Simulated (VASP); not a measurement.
# IrRu (P-6m2) in VASP: single point with r2SCAN

Aim: the single point of IrRu with r2SCAN.

All numbers are computed with VASP 6.6.1; they aren't measurements. Logs are shortened: lines on timing, memory, paths and dates and some standing lists are left out, and cuts for length are marked.

## 1. The cell of the first run

It takes space group P-6m2 (No. 187, hexagonal). Conventional cell: a = 2.725 Å, b = 2.725 Å, c = 4.331 Å, α = 90.00°, β = 90.00°, γ = 120.00°. Within 3.5 Å of Ru (site symmetry -6m2) lie 6 Ir at 2.68 Å and 6 Ru at 2.72 Å. Ir (site symmetry -6m2) has 6 Ru at 2.68 Å and 6 Ir at 2.72 Å within 3.5 Å.

## 2. Single point, r2SCAN

The input, POSCAR:

```
IrRu
1.0
    2.7249100000      0.0000000000      0.0000000000
   -1.3624600000      2.3598400000      0.0000000000
    0.0000000000      0.0000000000      4.3307000000
Ru Ir
1 1
Direct
    0.6666666667      0.3333333333      0.0000000000
    0.0000000000      0.0000000000      0.5000000000
```

The input, INCAR.step1:

```
SYSTEM = IrRu
PREC = Accurate ; ENCUT = 550
ISMEAR = -1 ; SIGMA = 0.05
LREAL = .False. ; LASPH = .True.
NELM = 120 ; NBANDS = 18
GGA = PE ; ALGO = Normal
EDIFF = 1E-5 ; LWAVE = .True.
LCHARG = .False. ; GGA_COMPAT = .False.
```

The input, INCAR.step2:

```
SYSTEM = IrRu
PREC = Accurate ; ENCUT = 550
EDIFF = 1E-6 ; ISMEAR = -1
SIGMA = 0.05 ; LREAL = .False.
LASPH = .True. ; NELM = 120
ALGO = Normal ; ISIF = 2
LWAVE = .False. ; LCHARG = .False.
METAGGA = R2SCAN ; LMIXTAU = .True.
NBANDS = 18 ; ISTART = 1
GGA_COMPAT = .False.
```

The input, KPOINTS:

```
regular mesh
0
Gamma
  9 9 5
  0 0 0
```

Potentials or basis: VASP PAW PBE potentials, release 64 (Ru_pv, Ir).

Started as:

```console
> cat potpaw_PBE.64/Ru_pv/POTCAR potpaw_PBE.64/Ir/POTCAR > POTCAR
> cp INCAR.step1 INCAR
> mpirun -np 1 vasp_std > vasp.out
> cp INCAR.step2 INCAR
> mpirun -np 1 vasp_std > vasp.out
```

OUTCAR:

```text
SYSTEM = IrRu
   PREC = Accurate
   ENCUT = 550
   EDIFF = 1E-6
   ISMEAR = -1
   LREAL = .False.
   LASPH = .True.
   NELM = 120
   ISIF = 2
   METAGGA = R2SCAN
   ISTART = 1

 ion  position               nearest neighbor table
   1  0.667  0.333  0.000-   2 2.68   2 2.68   2 2.68   2 2.68   2 2.68   2 2.68
   2  0.000  0.000  0.500-   1 2.68   1 2.68   1 2.68   1 2.68   1 2.68   1 2.68

  LATTYP: Found a hexagonal cell.
 ALAT       =     2.7249100000
 C/A-ratio  =     1.5893001971

  Lattice vectors:

 A1 = (   2.7249100000,   0.0000000000,   0.0000000000)
 A2 = (  -1.3624600000,   2.3598400000,   0.0000000000)
 A3 = (   0.0000000000,   0.0000000000,   4.3307000000)

Analysis of symmetry for initial positions (statically):
=====================================================================
 Subroutine PRICEL returns:
 Original cell was already a primitive cell.

 Routine SETGRP: Setting up the symmetry group for a
 hexagonal supercell.

 Subroutine GETGRP returns: Found 12 space group operations
 (whereof 12 operations were pure point group operations)
 out of a pool of 24 trial point group operations.

The static configuration has the point symmetry D_3h.

Analysis of symmetry for dynamics (positions and initial velocities):
=====================================================================
 Subroutine PRICEL returns:
 Original cell was already a primitive cell.

 Routine SETGRP: Setting up the symmetry group for a
 hexagonal supercell.

 Subroutine GETGRP returns: Found 12 space group operations
 (whereof 12 operations were pure point group operations)
 out of a pool of 24 trial point group operations.

The dynamic configuration has the point symmetry D_3h.

 Subroutine INISYM returns: Found 12 space group operations
 (whereof 12 operations are pure point group operations),
 and found     1 'primitive' translations

----------------------------------------------------------------------------------------

                                     Primitive cell

  volume of cell :      27.8479

  direct lattice vectors                    reciprocal lattice vectors
     2.724910000  0.000000000  0.000000000     0.366984598  0.211879549  0.000000000
[... 80 lines left out ...]
   ISPIN  =      1    spin polarized calculation?
   LNONCOLLINEAR =      F non collinear calculations
   LSORBIT =      F    spin-orbit coupling
   LASPH  =      T    aspherical Exc in radial PAW
   ENCUT  =  550.0 eV  40.42 Ry    6.36 a.u.   5.21  5.21  8.28*2*pi/ulx,y,z
   NELM   =    120;   NELMIN=  2; NELMDL=  0     # of ELM steps
   EDIFF  = 0.1E-05   stopping-criterion for ELM
   LREAL  =      F    real-space projection
   EDIFFG = 0.1E-04   stopping-criterion for IOM
   NSW    =      0    number of steps for IOM
   IBRION =     -1    ionic relax: 0-MD 1-quasi-New 2-CG
   NFREE  =      0    steps in history (QN), initial steepest desc. (CG)
   ISIF   =      2    stress and relaxation
   ISYM   =      2    0-nonsym 1-usesym 2-fastsym
   POTIM  = 0.5000    time-step for ionic-motion
   TEBEG  =    0.0;   TEEND  =   0.0 temperature during run
   PSTRESS=    0.0 pullay stress
   NELECT =      23.0000    total number of electrons
   NUPDOWN=      -1.0000    fix difference up-down
   EMIN   =  10.00;   EMAX   =-10.00  energy-range for DOS
   EFERMI =   0.00;   METHOD = LEGACY
   ISMEAR =    -1;   SIGMA  =   0.05  broadening in eV -4-tet -1-fermi 0-gaus
   EFERMI_NEDOS =   21; number of points for ismear=-14 and -15
   IALGO  =     38    algorithm
   IMIX   =      4    mixing-type and parameters
     AMIX     =   0.40;   BMIX     =  1.00
     AMIX_MAG =   1.60;   BMIX_MAG =  1.00
  volume/ion in A,a.u.               =      13.92        93.96
  Fermi-wavevector in a.u.,A,eV,Ry     =   1.535983  2.902588 32.099474  2.359245
  Thomas-Fermi vector in A             =   2.642696
   LORBIT       =      0    0 simple, 1 ext, 2 COOP (PROOUT), +10 PAW based schemes
   METAGGA = R2SCAN    functional components
   LHFCALC =     F    Hartree Fock is set to
   AEXX    =    0.0000 exact exchange contribution
   IVDW    =     0    specifies the selected vdW correction
   LEPSILON=     F    determine dielectric tensor
   LRPA    =     F    only Hartree local field effects (RPA)
 non-spin polarized calculation
  energy-cutoff  :      550.00
  volume of cell :       27.85
 maximum number of plane-waves:       828
 NGX is ok and might be reduce to    24
   NGX = 11   NGY = 11   NGZ = 17

 number of electron      22.9999990 magnetization

 Free energy of the ion-electron system (eV)
  ---------------------------------------------------
  ext. energy  EPLUGINS =         0.00000000
  ---------------------------------------------------
  free energy    TOTEN  =       -77.82979834 eV

  energy without entropy =      -77.80873252  energy(sigma->0) =      -77.81926543

 E-fermi :  11.5407     XC(G=0): -15.3339

 val. band max:       11.5116044057   @ k =   0.3333  -0.0000   0.2000
 cond. band min:      11.5469931545   @ k =   0.2222  -0.0000   0.4000
 fundamental gap:      0.0353887488
 Fermi energy:        11.5407260883

 k-point     1 :       0.0000    0.0000    0.0000
  band No.  band energies     occupation
      1     -33.2153      2.00000
      2     -32.6948      2.00000
      3     -32.6948      2.00000
      4       1.0636      2.00000
      5       4.1459      2.00000
      6       7.7909      2.00000
[... 481 lines left out ...]
      5       5.8052      2.00000
      6       5.9883      2.00000
[... 10 lines left out ...]
     17      19.7383      0.00000
     18      23.5633      0.00000

 [... further k-points ...]

------------------------ aborting loop because EDIFF is reached ----------------------------------------

  FORCE on cell =-STRESS in cart. coord.  units (eV):
  Direction    XX          YY          ZZ          XY          YZ          ZX
  --------------------------------------------------------------------------------------
  -------------------------------------------------------------------------------------
  Total        0.0823658      0.0823657      0.1348147     -0.0000002     -0.0000000      0.0000000
  in kB        4.7387588      4.7387536      7.7563069     -0.0000100     -0.0000000      0.0000000
  external PRESSURE =       5.7446064 kB  Pullay stress =       0.0000000 kB

 VOLUME and BASIS-vectors are now :
 -----------------------------------------------------------------------------
  energy-cutoff  :      550.00
  volume of cell :       27.85
      direct lattice vectors                 reciprocal lattice vectors
     2.724910000  0.000000000  0.000000000     0.366984598  0.211879549  0.000000000
    -1.362460000  2.359840000  0.000000000     0.000000000  0.423757543  0.000000000
     0.000000000  0.000000000  4.330700000     0.000000000  0.000000000  0.230909553

 POSITION                                       TOTAL-FORCE (eV/Angst)
 -----------------------------------------------------------------------------------
      1.36245      0.78661      0.00000         0.000000      0.000000      0.000000
      0.00000      0.00000      2.16535        -0.000000      0.000000      0.000000
 -----------------------------------------------------------------------------------
    total drift:                                0.000022     -0.000006      0.000000

  FREE ENERGIE OF THE ION-ELECTRON SYSTEM (eV)
  ---------------------------------------------------
  free  energy   TOTEN  =       -77.8297983421 eV

  energy  without entropy=      -77.8087325209  energy(sigma->0) =      -77.81926543
```

OUTCAR.step1:

```text
SYSTEM = IrRu
   PREC = Accurate
   ENCUT = 550
   ISMEAR = -1
   LREAL = .False.
   LASPH = .True.
[... 726 lines left out ...]
      1.36245      0.78661      0.00000         0.000000      0.000000      0.000000
      0.00000      0.00000      2.16535        -0.000000     -0.000000      0.000000
 -----------------------------------------------------------------------------------
    total drift:                                0.000023     -0.000006      0.000000

  FREE ENERGIE OF THE ION-ELECTRON SYSTEM (eV)
  ---------------------------------------------------
  free  energy   TOTEN  =       -18.1167934095 eV

  energy  without entropy=      -18.0949103025  energy(sigma->0) =      -18.10585186
```

It took 2 min on 1 thread of Intel Xeon 8259CL, shared host; peak memory 0.18 GiB.

Results:

```
Free energy            : -77.8298 eV
Pressure               : 0.6 GPa
Band gap on the k mesh : zero (an odd number of electrons rules out a gap without spin polarisation)
```

Stress tensor (GPa, compression positive):
```
0.47 0.00 0.00
0.00 0.47 0.00
0.00 0.00 0.78
```

Caveat: an empty level that is flat over the whole mesh marks a ghost state of the potentials, not a band; the PAW data sets were made with another functional, which shifts forces and pressure a little; spin-orbit coupling is left out, which moves the levels of the heavy elements.
